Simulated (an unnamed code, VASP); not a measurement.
# ZrSe2 in two plane-wave programs

One calculation is typed for both programs; each brings its own data sets. How far apart do they land? The cell is taken from a series of runs on this material, whose earlier steps may have relaxed, scaled, displaced or heated it; both programs get it as it stands.

Method: plane waves, with VASP 6.6.1 beside it; PBEsol, in the unnamed code.

## 1. The structure

The structure is trigonal, space group P-3m1 (No. 164). The conventional cell has a = 3.729 Å, b = 3.729 Å, c = 6.137 Å, α = 90.00°, β = 90.00°, γ = 120.00°. Nearest to Zr lie 6 Se at 2.68 Å. Se has 3 Zr at 2.68 Å nearest. Farther neighbours and most contacts between anions are not listed.

Structure file:

```xyz
3
Lattice="3.7293 0.0000 0.0000 -1.8646 3.2296 0.0000 0.0000 0.0000 6.1370" Properties=species:S:1:pos:R:3 pbc="T T T"
Zr    0.0000    0.0000    0.0000
Se    1.8646    1.0765    4.5496
Se    0.0000    2.1531    1.5875
```

## 2. VASP: zone-centre phonons, PBEsol

Second derivatives magnify differences that forces hide, and they need a tight electronic threshold.

Lines of VASP's logs that name or quote its potential files are left out.

File INCAR:

```
SYSTEM = ZrSe2
PREC = Accurate
ENCUT = 500
EDIFF = 1E-08
NELM = 120
ISMEAR = 0
SIGMA = 0.01
LREAL = .FALSE.
ALGO = Normal
GGA = PS
NBANDS = 18
LASPH = .TRUE.
LORBIT = 11
LWAVE = .FALSE.
LCHARG = .FALSE.
ISIF = 2
IBRION = 8
GGA_COMPAT = .FALSE.
KPAR = 2
```

File POSCAR:

```
ZrSe2
1.0
    3.7292541186      0.0000000000      0.0000000000
   -1.8646270593      3.2296288039      0.0000000000
    0.0000000000      0.0000000000      6.1370325105
Zr Se
1 2
Direct
    0.0000000000      0.0000000000      0.0000000000
    0.6666666667      0.3333333333      0.7413279787
    0.3333333333      0.6666666667      0.2586720213
```

File KPOINTS:

```
Automatic mesh
0
Gamma
12 12 6
0 0 0
```

The projector-augmented-wave data sets are Zr_sv and Se (PBE family, release 64).

Launch:

```bash
mpirun -np 2 vasp_std
```

Numbers of over 12 decimals in the logs are rounded to 6 here.

The log of the run:

```text
[banner, memory and clock lines left out]
running    2 mpi-ranks, on    1 nodes
 distrk:  each k-point on    1 cores,    2 groups
 distr:  one band on    1 cores,    1 groups

 POSCAR found type information on POSCAR ZrSe
 POSCAR found :  2 types and       3 ions
|                                                                             |
|               ----> ADVICE to this user running VASP <----                  |
|                                                                             |
|     You enforced a specific xc type in the INCAR file but a different       |
|     [... a line on the potential file left out ...]
|     I HOPE YOU KNOW WHAT YOU ARE DOING!                                     |
|                                                                             |

 LDA part: xc-table for (Slater+PW92), standard interpolation
 POSCAR, INCAR and KPOINTS ok, starting setup
 FFT: planning ... GRIDC
 FFT: planning ... GRID_SOFT
 FFT: planning ... GRID
 WAVECAR not read
 entering main loop
       N       E                     dE             d eps       ncg     rms          rms(c)
DAV:   1     0.160175943253E+03    0.16018E+03   -0.11490E+04  3600   0.118E+03
DAV:   2    -0.128596327064E+02   -0.17304E+03   -0.16987E+03  4636   0.275E+02
DAV:   3    -0.220807943964E+02   -0.92212E+01   -0.91436E+01  5888   0.576E+01
DAV:   4    -0.223324281077E+02   -0.25163E+00   -0.25133E+00  5014   0.795E+00
DAV:   5    -0.223368310460E+02   -0.44029E-02   -0.44015E-02  5394   0.903E-01    0.141E+01
DAV:   6    -0.209048954240E+02    0.14319E+01   -0.51286E+00  4066   0.124E+01    0.577E+00
DAV:   7    -0.208235920304E+02    0.81303E-01   -0.45586E-01  4306   0.373E+00    0.274E+00
DAV:   8    -0.208156750043E+02    0.79170E-02   -0.91380E-02  4800   0.177E+00    0.487E-01
DAV:   9    -0.208155055531E+02    0.16945E-03   -0.10507E-02  4156   0.752E-01    0.234E-01
DAV:  10    -0.208156415044E+02   -0.13595E-03   -0.92093E-04  5352   0.231E-01    0.105E-01
DAV:  11    -0.208156112353E+02    0.30269E-04   -0.36914E-05  4406   0.432E-02    0.236E-02
DAV:  12    -0.208156146627E+02   -0.34274E-05   -0.14800E-05  4430   0.251E-02    0.710E-03
DAV:  13    -0.208156147649E+02   -0.10225E-06   -0.66562E-07  4752   0.526E-03    0.297E-03
DAV:  14    -0.208156148315E+02   -0.66573E-07   -0.39951E-07  4116   0.377E-03    0.812E-04
DAV:  15    -0.208156148100E+02    0.21547E-07   -0.29022E-08  4460   0.117E-03    0.487E-04
DAV:  16    -0.208156148321E+02   -0.22142E-07   -0.24929E-09  2358   0.332E-04    0.729E-05
DAV:  17    -0.208156148356E+02   -0.35222E-08   -0.28539E-10  2290   0.127E-04
   1 F= -.20815615E+02 E0= -.20815615E+02  d E =-.118145E-11
 Linear response reoptimize wavefunctions to high precision
DAV:   1    -0.208156148366E+02   -0.95088E-09   -0.59347E-11  2424   0.468E-05
DAV:   2    -0.208156148365E+02    0.26375E-10   -0.20750E-11  2230   0.231E-05
 Linear response DOF=           4
 Linear response progress:
  Degree of freedom:   1/  4
       N       E                     dE             d eps       ncg     rms          rms(c)
RMM:   1    -0.725587355660E+00   -0.72559E+00    0.31231E+00  9639   0.148E+01
RMM:   2    -0.673539029533E+00    0.52048E-01   -0.21437E-01 13876   0.284E+00    0.220E-01
RMM:   3    -0.675729515838E+00   -0.21905E-02   -0.36993E-02 16546   0.857E-01    0.858E-02
RMM:   4    -0.678162124772E+00   -0.24326E-02   -0.77324E-03 20592   0.292E-01    0.506E-02
RMM:   5    -0.678502764532E+00   -0.34064E-03   -0.55916E-04 20800   0.937E-02    0.190E-02
RMM:   6    -0.678463202772E+00    0.39562E-04   -0.95409E-05 21497   0.433E-02    0.196E-03
RMM:   7    -0.678437355068E+00    0.25848E-04   -0.31316E-05 21995   0.217E-02    0.157E-03
RMM:   8    -0.678444693100E+00   -0.73380E-05   -0.15379E-05 22722   0.128E-02    0.782E-04
RMM:   9    -0.678453525686E+00   -0.88326E-05   -0.10012E-05 22565   0.845E-03    0.150E-04
RMM:  10    -0.678454605685E+00   -0.10800E-05   -0.55204E-06 23278   0.591E-03    0.107E-04
RMM:  11    -0.678454239072E+00    0.36661E-06   -0.43245E-06 23439   0.448E-03    0.185E-04
RMM:  12    -0.678454850362E+00   -0.61129E-06   -0.30700E-06 23002   0.352E-03    0.183E-04
RMM:  13    -0.678455754515E+00   -0.90415E-06   -0.26874E-06 22974   0.287E-03    0.203E-04
RMM:  14    -0.678456703082E+00   -0.94857E-06   -0.19098E-06 22844   0.239E-03    0.208E-04
 first order change of Fermi-energy  -0.96423E-04
 force on displaced ion       1 direction 1 :  -2.590   0.000   0.000
 Linear response progress:
  Degree of freedom:   2/  4
       N       E                     dE             d eps       ncg     rms          rms(c)
RMM:   1    -0.802296201157E+00   -0.80230E+00    0.34678E+00  4021   0.154E+01
RMM:   2    -0.751326481777E+00    0.50970E-01   -0.19513E-01  5737   0.265E+00    0.232E-01
RMM:   3    -0.753660753366E+00   -0.23343E-02   -0.41069E-02  6928   0.808E-01    0.929E-02
RMM:   4    -0.756817790921E+00   -0.31570E-02   -0.10834E-02  8508   0.281E-01    0.666E-02
RMM:   5    -0.757114375589E+00   -0.29658E-03   -0.23782E-04  8392   0.673E-02    0.358E-02
RMM:   6    -0.757175441057E+00   -0.61065E-04   -0.58913E-05  8106   0.377E-02    0.453E-03
RMM:   7    -0.757131984885E+00    0.43456E-04   -0.21573E-05  9089   0.178E-02    0.156E-03
RMM:   8    -0.757142557757E+00   -0.10573E-04   -0.96712E-06  9058   0.899E-03    0.103E-03
RMM:   9    -0.757145152252E+00   -0.25945E-05   -0.63903E-06  9147   0.541E-03    0.236E-04
RMM:  10    -0.757145475331E+00   -0.32308E-06   -0.10409E-05  9579   0.345E-03    0.205E-04
RMM:  11    -0.757145003638E+00    0.47169E-06   -0.16799E-05  9656   0.249E-03    0.170E-04
RMM:  12    -0.757142984938E+00    0.20187E-05   -0.15002E-05  9197   0.201E-03    0.192E-04
RMM:  13    -0.757143224783E+00   -0.23985E-06   -0.12058E-05  9188   0.154E-03    0.902E-05
RMM:  14    -0.757143653994E+00   -0.42921E-06   -0.10051E-05  9443   0.126E-03    0.310E-05
[...]
RMM:  18    -0.757143632403E+00   -0.22616E-08   -0.38811E-06  9427   0.644E-04    0.200E-05
RMM:  19    -0.757143616114E+00    0.16289E-07   -0.31152E-06  9053   0.568E-04    0.134E-05
RMM:  20    -0.757143624613E+00   -0.84990E-08   -0.26878E-06  9264   0.499E-04    0.168E-05
RMM:  21    -0.757143622840E+00    0.17730E-08   -0.23452E-06  8993   0.444E-04    0.242E-05
RMM:  22    -0.757143623608E+00   -0.76802E-09   -0.20491E-06  9055   0.395E-04    0.276E-05
RMM:  23    -0.757143634972E+00   -0.11364E-07   -0.15068E-06  8281   0.355E-04    0.293E-05
RMM:  24    -0.757143632618E+00    0.23539E-08   -0.13728E-06  7827   0.320E-04    0.317E-05
RMM:  25    -0.757143641121E+00   -0.85031E-08   -0.12146E-06  8349   0.290E-04    0.330E-05
 first order change of Fermi-energy  -0.39457E-04
 force on displaced ion       1 direction 3 :  -0.000   0.000 -13.035
 Linear response progress:
  Degree of freedom:   3/  4
       N       E                     dE             d eps       ncg     rms          rms(c)
RMM:   1    -0.869775830791E-01   -0.86978E-01   -0.20316E-02 40243   0.131E+00
RMM:   2    -0.802359410498E-01    0.67416E-02   -0.58456E-03 30584   0.369E-01    0.960E-02
RMM:   3    -0.806164344027E-01   -0.38049E-03   -0.97952E-04 34004   0.125E-01    0.548E-02
RMM:   4    -0.810820689256E-01   -0.46563E-03   -0.27885E-04 32735   0.773E-02    0.105E-02
RMM:   5    -0.810604893447E-01    0.21580E-04   -0.86227E-05 36329   0.316E-02    0.537E-03
RMM:   6    -0.810805768296E-01   -0.20087E-04   -0.17642E-05 39102   0.136E-02    0.265E-03
RMM:   7    -0.810870263193E-01   -0.64495E-05   -0.12549E-06 39704   0.609E-03    0.158E-03
RMM:   8    -0.810908637770E-01   -0.38375E-05   -0.62012E-06 39930   0.315E-03    0.413E-04
RMM:   9    -0.810922597409E-01   -0.13960E-05    0.52071E-06 40987   0.156E-03    0.211E-04
RMM:  10    -0.810926543728E-01   -0.39463E-06   -0.14826E-06 41457   0.809E-04    0.407E-05
RMM:  11    -0.810927311633E-01   -0.76790E-07    0.17249E-06 41989   0.427E-04    0.411E-05
RMM:  12    -0.810926620330E-01    0.69130E-07   -0.57175E-07 41910   0.238E-04    0.930E-06
RMM:  13    -0.810927064807E-01   -0.44448E-07    0.38908E-07 42094   0.139E-04    0.794E-06
RMM:  14    -0.810927413643E-01   -0.34884E-07   -0.18979E-07 41158   0.909E-05    0.616E-06
RMM:  15    -0.810927495291E-01   -0.81649E-08    0.99838E-08 41827   0.639E-05    0.891E-07
 first order change of Fermi-energy   0.21974E-04
 force on displaced ion       2 direction 1 :  -3.659  -0.000  -0.000
 Linear response progress:
  Degree of freedom:   4/  4
       N       E                     dE             d eps       ncg     rms          rms(c)
RMM:   1    -0.107806375003E+00   -0.10781E+00   -0.11501E-02  9041   0.132E+00
RMM:   2    -0.998432762177E-01    0.79631E-02   -0.49658E-03  7009   0.354E-01    0.170E-01
RMM:   3    -0.100019789900E+00   -0.17651E-03   -0.76489E-04  7313   0.120E-01    0.115E-01
RMM:   4    -0.100177162307E+00   -0.15737E-03   -0.22139E-04  7855   0.596E-02    0.482E-02
RMM:   5    -0.100291175918E+00   -0.11401E-03   -0.63804E-05  8108   0.333E-02    0.991E-03
RMM:   6    -0.100285265781E+00    0.59101E-05   -0.18092E-05  8583   0.151E-02    0.406E-03
RMM:   7    -0.100281431112E+00    0.38347E-05   -0.47977E-06  8390   0.780E-03    0.118E-03
RMM:   8    -0.100279537155E+00    0.18940E-05   -0.13441E-06  8771   0.367E-03    0.528E-04
RMM:   9    -0.100281439159E+00   -0.19020E-05   -0.43998E-07  8743   0.195E-03    0.137E-04
RMM:  10    -0.100281532447E+00   -0.93288E-07    0.39568E-06  9078   0.950E-04    0.524E-05
RMM:  11    -0.100281595074E+00   -0.62628E-07    0.16142E-08  9025   0.513E-04    0.351E-05
RMM:  12    -0.100281580110E+00    0.14964E-07    0.98480E-07  9082   0.273E-04    0.116E-05
RMM:  13    -0.100281571593E+00    0.85171E-08   -0.64615E-08  9032   0.161E-04    0.153E-05
 first order change of Fermi-energy  -0.68343E+00
 force on displaced ion       2 direction 3 :   0.000  -0.000  -8.521
 Linear response finished
```

Hardware: 2 MPI ranks of Intel Xeon Platinum 8559C (Emerald Rapids), shared host.

From OUTCAR (step 2):

```text
ion  position               nearest neighbor table
   1  0.000  0.000  0.000-   2 2.68   3 2.68   2 2.68   3 2.68   2 2.68   3 2.68
   2  0.667  0.333  0.741-   1 2.68   1 2.68   1 2.68
   3  0.333  0.667  0.259-   1 2.68   1 2.68   1 2.68

  LATTYP: Found a hexagonal cell.
 ALAT       =     3.7292541186
 C/A-ratio  =     1.6456461038

 Subroutine GETGRP returns: Found 12 space group operations
 (whereof 12 operations were pure point group operations)

The static configuration has the point symmetry D_3d.

 Found    100 irreducible k-points:

   k-points           NKPTS =    100   k-points in BZ     NKDIM =    100   number of bands    NBANDS=     18

   dimension x,y,z NGX =    28 NGY =   28 NGZ =   48
   dimension x,y,z NGXF=    56 NGYF=   56 NGZF=   96

   ENCUT  =  500.0 eV  36.75 Ry    6.06 a.u.   6.80  6.80 11.19*2*pi/ulx,y,z

   NELECT =      24.0000    total number of electrons

 k-points in reciprocal lattice and weights: Automatic mesh
   0.00000000  0.00000000  0.00000000       0.001
   0.08333333 -0.00000000  0.00000000       0.007
   0.16666667  0.00000000  0.00000000       0.007
   0.25000000  0.00000000  0.00000000       0.007
   0.33333333  0.00000000  0.00000000       0.007
   0.41666667 -0.00000000  0.00000000       0.007
   0.50000000  0.00000000  0.00000000       0.003
   0.08333333  0.08333333  0.00000000       0.007
   0.16666667  0.08333333  0.00000000       0.014
[...]
0.33333333  0.25000000  0.50000000       0.014
   0.33333333  0.33333333  0.50000000       0.002

 average (electrostatic) potential at core
       1 -79.4250       2 -52.9346       3 -52.9346

  Total        0.0768215      0.0768215      0.0875442      0.0000000     -0.0000000      0.0000000
  in kB        1.6651773      1.6651773      1.8976008      0.0000000     -0.0000000      0.0000000
  external PRESSURE =       1.7426518 kB  Pullay stress =       0.0000000 kB

  energy-cutoff  :      500.00
  volume of cell :       73.92
      direct lattice vectors                 reciprocal lattice vectors
     3.729254119  0.000000000  0.000000000     0.268150136  0.154816553  0.000000000
    -1.864627059  3.229628804  0.000000000     0.000000000  0.309633107  0.000000000
     0.000000000  0.000000000  6.137032511     0.000000000  0.000000000  0.162945202

 POSITION                                       TOTAL-FORCE (eV/Angst)
 -----------------------------------------------------------------------------------
      0.00000      0.00000      0.00000         0.000000      0.000000      0.000000
      1.86463      1.07654      4.54955         0.000000     -0.000000     -0.027951
     -0.00000      2.15309      1.58748        -0.000000      0.000000      0.027951
 -----------------------------------------------------------------------------------
    total drift:                                0.000000     -0.000000      0.000000

 Eigenvectors and eigenvalues of the dynamical matrix
 ----------------------------------------------------

   1 f  =    7.422798 THz    46.638816 2PiTHz  247.597891 cm-1    30.698212 meV
             X         Y         Z           dx          dy          dz
      0.000000  0.000000  0.000000    -0.000000   -0.000000   -0.796126
      1.864627  1.076543  4.549554    -0.000000   -0.000000    0.427892
     -0.000000  2.153086  1.587479     0.000000    0.000000    0.427892

   2 f  =    5.707375 THz    35.860495 2PiTHz  190.377538 cm-1    23.603796 meV
             X         Y         Z           dx          dy          dz
      0.000000  0.000000  0.000000    -0.000000    0.000000   -0.000000
      1.864627  1.076543  4.549554    -0.000000   -0.000000    0.707107
     -0.000000  2.153086  1.587479     0.000000    0.000000   -0.707107

   3 f  =    4.334740 THz    27.235974 2PiTHz  144.591357 cm-1    17.927035 meV
             X         Y         Z           dx          dy          dz
      0.000000  0.000000  0.000000     0.000000   -0.000000   -0.000000
      1.864627  1.076543  4.549554     0.000008   -0.707107   -0.000000
     -0.000000  2.153086  1.587479    -0.000008    0.707107   -0.000000

   4 f  =    4.334740 THz    27.235974 2PiTHz  144.591357 cm-1    17.927035 meV
             X         Y         Z           dx          dy          dz
      0.000000  0.000000  0.000000    -0.000000    0.000000    0.000000
      1.864627  1.076543  4.549554    -0.707107   -0.000008   -0.000000
     -0.000000  2.153086  1.587479     0.707107    0.000008    0.000000

   5 f  =    3.286576 THz    20.650167 2PiTHz  109.628382 cm-1    13.592181 meV
             X         Y         Z           dx          dy          dz
      0.000000  0.000000  0.000000    -0.000003   -0.801511   -0.000000
      1.864627  1.076543  4.549554     0.000002    0.422836   -0.000000
     -0.000000  2.153086  1.587479     0.000002    0.422836   -0.000000

   6 f  =    3.286576 THz    20.650167 2PiTHz  109.628382 cm-1    13.592181 meV
             X         Y         Z           dx          dy          dz
      0.000000  0.000000  0.000000     0.801511   -0.000003   -0.000000
      1.864627  1.076543  4.549554    -0.422836    0.000002   -0.000000
     -0.000000  2.153086  1.587479    -0.422836    0.000002   -0.000000

   7 f/i=    0.000254 THz     0.001594 2PiTHz    0.008464 cm-1     0.001049 meV
             X         Y         Z           dx          dy          dz
      0.000000  0.000000  0.000000     0.000000   -0.000000    0.605130
      1.864627  1.076543  4.549554     0.000000   -0.000000    0.562946
     -0.000000  2.153086  1.587479     0.000000   -0.000000    0.562946

   8 f/i=    0.029306 THz     0.184135 2PiTHz    0.977545 cm-1     0.121200 meV
             X         Y         Z           dx          dy          dz
      0.000000  0.000000  0.000000    -0.594383    0.065495    0.000000
      1.864627  1.076543  4.549554    -0.563344    0.062075    0.000000
     -0.000000  2.153086  1.587479    -0.563344    0.062075    0.000000

   9 f/i=    0.029306 THz     0.184135 2PiTHz    0.977545 cm-1     0.121200 meV
             X         Y         Z           dx          dy          dz
      0.000000  0.000000  0.000000     0.065495    0.594383    0.000000
      1.864627  1.076543  4.549554     0.062075    0.563344    0.000000
     -0.000000  2.153086  1.587479     0.062075    0.563344    0.000000

 ELASTIC MODULI CONTR FROM IONIC RELAXATION (kBar)
 Direction    XX          YY          ZZ          XY          YZ          ZX
 --------------------------------------------------------------------------------
 XX        -408.9467   -244.2468   -560.2492     -0.0000    231.1664      0.0000
 YY        -244.2468   -408.9467   -560.2492     -0.0000   -231.1664      0.0000
 ZZ        -560.2492   -560.2492   -961.0602     -0.0000     -0.0000      0.0000
 XY          -0.0000     -0.0000     -0.0000    -82.3499      0.0000    212.6805
 YZ         231.1664   -231.1664     -0.0000      0.0000   -648.9126     -0.0000
 ZX           0.0000      0.0000      0.0000    212.6805     -0.0000   -549.2779
 --------------------------------------------------------------------------------
```

[end of part 1 of 2]

[Lines on the potential files, build, host, timing and source positions are cut from VASP's logs without a mark.]

[Logs are printed without paths, hosts, clocks, repeated set-up lines and the standing remarks that a program may print on its own settings, such as how far it seeks lower states.]

[Hosts, paths, dates, database ids (printed as entryN), source tags and the programs' standing remarks are cut or masked in the printed files.]

[VASP runs that did not converge can be left out without a line of their own.]
